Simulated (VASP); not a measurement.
# Zr7AsO16 (a cell with a defect) (Cubic zirconia) in VASP: further runs

Aim: see how the results for Zr7AsO16 (a cell with a defect) (Cubic zirconia) move with the level of theory and the settings. Levels: PBE, PBE+U, r2SCAN. Tasks: electric field gradients.

Program: VASP 6.6.1. These are calculated values, not measurements. Logs are shortened: lines on timing, memory, paths and dates and some standing lists are left out, and cuts for length are marked.

### 1 The crystal as given

The cell holds a defect, 24 atoms: a = 7.170 Å, b = 7.170 Å, c = 7.170 Å, α = 60.00°, β = 60.00°, γ = 60.00°.

### 2 Electric field gradients, PBE

Input file INCAR:

```
SYSTEM = Zr7AsO16
PREC = Accurate
ENCUT = 520
EDIFF = 1E-8
ISMEAR = -1
SIGMA = 0.01
LREAL = Auto
LASPH = .TRUE.
NELM = 80
ALGO = Normal
ISIF = 2
LWAVE = .FALSE.
LCHARG = .FALSE.
GGA = PE
LEFG = .TRUE.
NELECT = 184.0
NBANDS = 110
```

Input file KPOINTS:

```
Automatic mesh
0
G
  3 3 3
  0 0 0
```

Input file POSCAR:

```
Zr7AsO16
1.0
    0.0000000000      5.0700000000      5.0700000000
    5.0700000000      0.0000000000      5.0700000000
    5.0700000000      5.0700000000      0.0000000000
As Zr O
1 7 16
Direct
    0.0000000000      0.0000000000      0.0000000000
    0.0000000000      0.0000000000      0.5000000000
    0.0000000000      0.5000000000      0.0000000000
    0.0000000000      0.5000000000      0.5000000000
    0.5000000000      0.0000000000      0.0000000000
    0.5000000000      0.0000000000      0.5000000000
    0.5000000000      0.5000000000      0.0000000000
    0.5000000000      0.5000000000      0.5000000000
    0.1250000000      0.1250000000      0.1250000000
    0.1250000000      0.1250000000      0.6250000000
    0.1250000000      0.6250000000      0.1250000000
    0.1250000000      0.6250000000      0.6250000000
    0.6250000000      0.1250000000      0.1250000000
    0.6250000000      0.1250000000      0.6250000000
    0.6250000000      0.6250000000      0.1250000000
    0.6250000000      0.6250000000      0.6250000000
    0.3750000000      0.3750000000      0.3750000000
    0.3750000000      0.3750000000      0.8750000000
    0.3750000000      0.8750000000      0.3750000000
    0.3750000000      0.8750000000      0.8750000000
    0.8750000000      0.3750000000      0.3750000000
    0.8750000000      0.3750000000      0.8750000000
    0.8750000000      0.8750000000      0.3750000000
    0.8750000000      0.8750000000      0.8750000000
```

Potentials or basis: VASP PAW PBE potentials, release 64 (As, Zr_sv, O).

Command:

```bash
> cat potpaw_PBE.64/As/POTCAR potpaw_PBE.64/Zr_sv/POTCAR potpaw_PBE.64/O/POTCAR > POTCAR
> mpirun -np 1 vasp_std > vasp.out
```

OUTCAR:

```text
SYSTEM = Zr7AsO16
   PREC = Accurate
   ENCUT = 520
   EDIFF = 1E-8
   ISMEAR = -1
   LREAL = Auto
   LASPH = .TRUE.
   NELM = 80
   ISIF = 2
   GGA = PE
   NELECT = 184.0

 ion  position               nearest neighbor table
   1  0.000  0.000  0.000-   9 2.20  10 2.20  11 2.20  13 2.20  20 2.20  22 2.20  23 2.20  24 2.20

   2  0.000  0.000  0.500-   9 2.20  10 2.20  12 2.20  14 2.20  19 2.20  21 2.20  23 2.20  24 2.20
                             4 3.59   6 3.59   3 3.59   5 3.59   3 3.59   4 3.59   8 3.59   5 3.59
   3  0.000  0.500  0.000-   9 2.20  11 2.20  12 2.20  15 2.20  18 2.20  21 2.20  22 2.20  24 2.20
                             4 3.59   7 3.59   2 3.59   4 3.59   8 3.59   2 3.59   5 3.59   5 3.59
   4  0.000  0.500  0.500-  10 2.20  11 2.20  12 2.20  16 2.20  17 2.20  21 2.20  22 2.20  23 2.20
                             8 3.59   2 3.59   3 3.59   3 3.59   7 3.59   2 3.59   6 3.59   6 3.59
   5  0.500  0.000  0.000-   9 2.20  13 2.20  14 2.20  15 2.20  18 2.20  19 2.20  20 2.20  24 2.20
                             6 3.59   7 3.59   2 3.59   6 3.59   8 3.59   3 3.59   7 3.59   8 3.59
   6  0.500  0.000  0.500-  10 2.20  13 2.20  14 2.20  16 2.20  17 2.20  19 2.20  20 2.20  23 2.20
                             8 3.59   2 3.59   5 3.59   5 3.59   7 3.59   4 3.59   7 3.59   8 3.59
   7  0.500  0.500  0.000-  11 2.20  13 2.20  15 2.20  16 2.20  17 2.20  18 2.20  20 2.20  22 2.20
                             8 3.59   3 3.59   5 3.59   4 3.59   6 3.59   8 3.59   5 3.59   6 3.59
   8  0.500  0.500  0.500-  12 2.20  14 2.20  15 2.20  16 2.20  17 2.20  18 2.20  19 2.20  21 2.20
                             7 3.59   4 3.59   6 3.59   3 3.59   5 3.59   7 3.59   2 3.59   5 3.59
   9  0.125  0.125  0.125-   1 2.20   2 2.20   3 2.20   5 2.20
  10  0.125  0.125  0.625-   1 2.20   2 2.20   4 2.20   6 2.20
  11  0.125  0.625  0.125-   1 2.20   3 2.20   4 2.20   7 2.20
  12  0.125  0.625  0.625-   2 2.20   3 2.20   4 2.20   8 2.20
  13  0.625  0.125  0.125-   1 2.20   5 2.20   6 2.20   7 2.20
  14  0.625  0.125  0.625-   2 2.20   5 2.20   6 2.20   8 2.20
[... 8 lines left out ...]
  23  0.875  0.875  0.375-   1 2.20   2 2.20   4 2.20   6 2.20
  24  0.875  0.875  0.875-   1 2.20   2 2.20   3 2.20   5 2.20

  LATTYP: Found a face centered cubic cell.
 ALAT       =    10.1400000000

  Lattice vectors:

 A1 = (   0.0000000000,   5.0700000000,   5.0700000000)
 A2 = (   5.0700000000,   0.0000000000,   5.0700000000)
 A3 = (   5.0700000000,   5.0700000000,   0.0000000000)

Analysis of symmetry for initial positions (statically):
=====================================================================
 Subroutine PRICEL returns:
 Original cell was already a primitive cell.

 Routine SETGRP: Setting up the symmetry group for a
 face centered cubic supercell.

 Subroutine GETGRP returns: Found 48 space group operations
 (whereof 48 operations were pure point group operations)
 out of a pool of 48 trial point group operations.

The static configuration has the point symmetry O_h .

Analysis of symmetry for dynamics (positions and initial velocities):
=====================================================================
 Subroutine PRICEL returns:
 Original cell was already a primitive cell.

 Routine SETGRP: Setting up the symmetry group for a
 face centered cubic supercell.

 Subroutine GETGRP returns: Found 48 space group operations
 (whereof 48 operations were pure point group operations)
 out of a pool of 48 trial point group operations.

The dynamic configuration has the point symmetry O_h .

 Subroutine INISYM returns: Found 48 space group operations
 (whereof 48 operations are pure point group operations),
 and found     1 'primitive' translations

----------------------------------------------------------------------------------------

                                     Primitive cell

  volume of cell :     260.6477

  direct lattice vectors                    reciprocal lattice vectors
     0.000000000  5.070000000  5.070000000    -0.098619329  0.098619329  0.098619329
     5.070000000  0.000000000  5.070000000     0.098619329 -0.098619329  0.098619329
     5.070000000  5.070000000  0.000000000     0.098619329  0.098619329 -0.098619329

  length of vectors
     7.170062761  7.170062761  7.170062761     0.170813689  0.170813689  0.170813689

  position of ions in fractional coordinates (direct lattice)
     0.000000000  0.000000000  0.000000000
[... 111 lines left out ...]
   PSTRESS=    0.0 pullay stress
   NELECT =     184.0000    total number of electrons
   NUPDOWN=      -1.0000    fix difference up-down
   EMIN   =  10.00;   EMAX   =-10.00  energy-range for DOS
   EFERMI =   0.00;   METHOD = LEGACY
   ISMEAR =    -1;   SIGMA  =   0.01  broadening in eV -4-tet -1-fermi 0-gaus
   EFERMI_NEDOS =   21; number of points for ismear=-14 and -15
   IALGO  =     38    algorithm
   IMIX   =      4    mixing-type and parameters
     AMIX     =   0.40;   BMIX     =  1.00
     AMIX_MAG =   1.60;   BMIX_MAG =  1.00
  volume/ion in A,a.u.               =      10.86        73.29
  Fermi-wavevector in a.u.,A,eV,Ry     =   1.457682  2.754620 28.910163  2.124837
  Thomas-Fermi vector in A             =   2.574455
   LORBIT       =      0    0 simple, 1 ext, 2 COOP (PROOUT), +10 PAW based schemes
   GGA     = PE    functional components
[... 5 lines left out ...]
 non-spin polarized calculation
  energy-cutoff  :      520.00
  volume of cell :      260.65
 maximum number of plane-waves:      7036
 NGX is ok and might be reduce to    54
   NGX = 27   NGY = 27   NGZ = 27

 number of electron     183.9999935 magnetization

 Free energy of the ion-electron system (eV)
  ---------------------------------------------------
  ext. energy  EPLUGINS =         0.00000000
  ---------------------------------------------------
  free energy    TOTEN  =      -222.49367599 eV

  energy without entropy =     -222.49181886  energy(sigma->0) =     -222.49274742

 E-fermi :   6.9554     XC(G=0): -11.7199

 val. band max:        6.9473112851   @ k =   0.0000   0.0000   0.0000
 cond. band min:       6.9555076966   @ k =   0.0000   0.0000   0.0000
 fundamental gap:      0.0081964116
 Fermi energy:         6.9554182511

 k-point     1 :       0.0000    0.0000    0.0000
  band No.  band energies     occupation
      1     -41.0200      2.00000
      2     -40.9413      2.00000
      3     -40.9134      2.00000
      4     -40.9134      2.00000
      5     -40.9134      2.00000
      6     -40.8968      2.00000
[... 417 lines left out ...]
    103      11.4268      0.00000
    104      11.4516      0.00000
 [bands above 104 left out]

------------------------ aborting loop because EDIFF is reached ----------------------------------------

  FORCE on cell =-STRESS in cart. coord.  units (eV):
  Direction    XX          YY          ZZ          XY          YZ          ZX
  --------------------------------------------------------------------------------------
  -------------------------------------------------------------------------------------
  Total       -4.7450080     -4.7450080     -4.7450080     -0.0000000     -0.0000000      0.0000000
  in kB      -29.1671272    -29.1671272    -29.1671272     -0.0000000     -0.0000000      0.0000000
  external PRESSURE =     -29.1671272 kB  Pullay stress =       0.0000000 kB

 VOLUME and BASIS-vectors are now :
 -----------------------------------------------------------------------------
  energy-cutoff  :      520.00
  volume of cell :      260.65
      direct lattice vectors                 reciprocal lattice vectors
     0.000000000  5.070000000  5.070000000    -0.098619329  0.098619329  0.098619329
     5.070000000  0.000000000  5.070000000     0.098619329 -0.098619329  0.098619329
     5.070000000  5.070000000  0.000000000     0.098619329  0.098619329 -0.098619329

 POSITION                                       TOTAL-FORCE (eV/Angst)
 -----------------------------------------------------------------------------------
      0.00000      0.00000      0.00000         0.000000      0.000000      0.000000
      2.53500      2.53500      0.00000         0.000000     -0.000000      0.000000
      2.53500      0.00000      2.53500         0.000000      0.000000      0.000000
      5.07000      2.53500      2.53500         0.000000      0.000000     -0.000000
      0.00000      2.53500      2.53500         0.000000      0.000000     -0.000000
      2.53500      5.07000      2.53500         0.000000     -0.000000      0.000000
[... 16 lines left out ...]
      6.33750      6.33750      8.87250        -0.645490     -0.645490      0.645490
      8.87250      8.87250      8.87250         0.645490      0.645490      0.645490
 -----------------------------------------------------------------------------------
    total drift:                                0.000000      0.000000     -0.000000

  FREE ENERGIE OF THE ION-ELECTRON SYSTEM (eV)
  ---------------------------------------------------
  free  energy   TOTEN  =      -222.4936759922 eV

  energy  without entropy=     -222.4918188560  energy(sigma->0) =     -222.49274742

 Electric field gradients (V/A^2)
---------------------------------------------------------------------
 ion       V_xx      V_yy      V_zz      V_xy      V_xz      V_yz
---------------------------------------------------------------------
   1       0.000    -0.000    -0.000     0.000     0.000     0.000
   2      -4.001    -4.001     8.001    -7.187    -0.000    -0.000
   3      -4.001     8.001    -4.001    -0.000    -7.187    -0.000
   4       8.001    -4.001    -4.001    -0.000    -0.000     7.187
   5       8.001    -4.001    -4.001    -0.000    -0.000    -7.187
   6      -4.001     8.001    -4.001    -0.000     7.187    -0.000
[... 16 lines left out ...]
  23      -0.000    -0.000     0.000    38.631   -38.626   -38.626
  24      -0.000     0.000     0.000    38.631    38.631    38.631
---------------------------------------------------------------------

 Electric field gradients after diagonalization (V/A^2)
 (convention: |V_zz| > |V_xx| > |V_yy|)
----------------------------------------------------------------------
 ion       V_xx      V_yy      V_zz     asymmetry (V_yy - V_xx)/ V_zz
----------------------------------------------------------------------
   1      -0.000    -0.000     0.000       0.000
   2       8.001     3.187   -11.188       0.430
   3       8.001     3.187   -11.188       0.430
   4       8.001     3.187   -11.188       0.430
   5       8.001     3.187   -11.188       0.430
   6       8.001     3.187   -11.188       0.430
[... 16 lines left out ...]
  23     -38.631   -38.624    77.256       0.000
  24     -38.631   -38.631    77.262       0.000
----------------------------------------------------------------------

           NMR quadrupolar parameters

 Cq : quadrupolar parameter    Cq=e*Q*V_zz/h
 eta: asymmetry parameters     (V_yy - V_xx)/ V_zz
 Q  : nuclear electric quadrupole moment in mb (millibarn)
----------------------------------------------------------------------
 ion       Cq(MHz)       eta       Q (mb)
----------------------------------------------------------------------
   1       0.000       0.000       1.000
   2      -0.027       0.430       1.000
   3      -0.027       0.430       1.000
   4      -0.027       0.430       1.000
   5      -0.027       0.430       1.000
   6      -0.027       0.430       1.000
[... 16 lines left out ...]
  23       0.187       0.000       1.000
  24       0.187       0.000       1.000
----------------------------------------------------------------------
```

It took 4.4 min on 1 thread of Intel Xeon 6975P-C (Granite Rapids), shared host; peak memory 0.43 GiB.

Results:

```
Free energy            : -222.4937 eV
Largest force          : 1.118 eV/Å
Band gap on the k mesh : none (metal or under the smearing width)
```

Forces on the atoms (eV/Å):
```
As   0.000  0.000  0.000
Zr   0.000  0.000  0.000
Zr   0.000  0.000  0.000
Zr   0.000  0.000  0.000
Zr   0.000  0.000  0.000
Zr   0.000  0.000  0.000
Zr   0.000  0.000  0.000
Zr   0.000  0.000  0.000
O   -0.645 -0.645 -0.645
O    0.645  0.645 -0.645
O    0.645 -0.645  0.645
O    0.206 -0.206 -0.206
O   -0.645  0.645  0.645
O   -0.206  0.206 -0.206
O   -0.206 -0.206  0.206
O    0.206  0.206  0.206
O   -0.206 -0.206 -0.206
O    0.206  0.206 -0.206
O    0.206 -0.206  0.206
O    0.645 -0.645 -0.645
O   -0.206  0.206  0.206
O   -0.645  0.645 -0.645
O   -0.645 -0.645  0.645
O    0.645  0.645  0.645
```

Electric field gradients, principal values (V/Å²):
| atom | Vxx | Vyy | Vzz |
| --- | --- | --- | --- |
| 1 As | 0.000 | 0.000 | 0.000 |
| 2 Zr | 3.187 | 8.001 | -11.188 |
| 3 Zr | 3.187 | 8.001 | -11.188 |
| 4 Zr | 3.187 | 8.001 | -11.188 |
| 5 Zr | 3.187 | 8.001 | -11.188 |
| 6 Zr | 3.187 | 8.001 | -11.188 |
| 7 Zr | 3.187 | 8.001 | -11.188 |
| 8 Zr | 0.000 | 0.000 | 0.000 |
| 9 O | -38.631 | -38.631 | 77.262 |
| 10 O | -38.624 | -38.631 | 77.256 |
| 11 O | -38.624 | -38.631 | 77.256 |
| 12 O | -8.862 | -8.869 | 17.731 |
| 13 O | -38.624 | -38.631 | 77.256 |
| 14 O | -8.862 | -8.869 | 17.731 |
| 15 O | -8.862 | -8.869 | 17.731 |
| 16 O | -8.869 | -8.869 | 17.737 |
| 17 O | -8.869 | -8.869 | 17.737 |
| 18 O | -8.862 | -8.869 | 17.731 |
| 19 O | -8.862 | -8.869 | 17.731 |
| 20 O | -38.624 | -38.631 | 77.256 |
| 21 O | -8.862 | -8.869 | 17.731 |
| 22 O | -38.624 | -38.631 | 77.256 |
| 23 O | -38.624 | -38.631 | 77.256 |
| 24 O | -38.631 | -38.631 | 77.262 |

Caveat: the cell carries a net charge on a neutralising background, which shifts energy and pressure; the cell is charged against a uniform background, so pressure and absolute levels hang on convention.

[end of part 1 of 3]
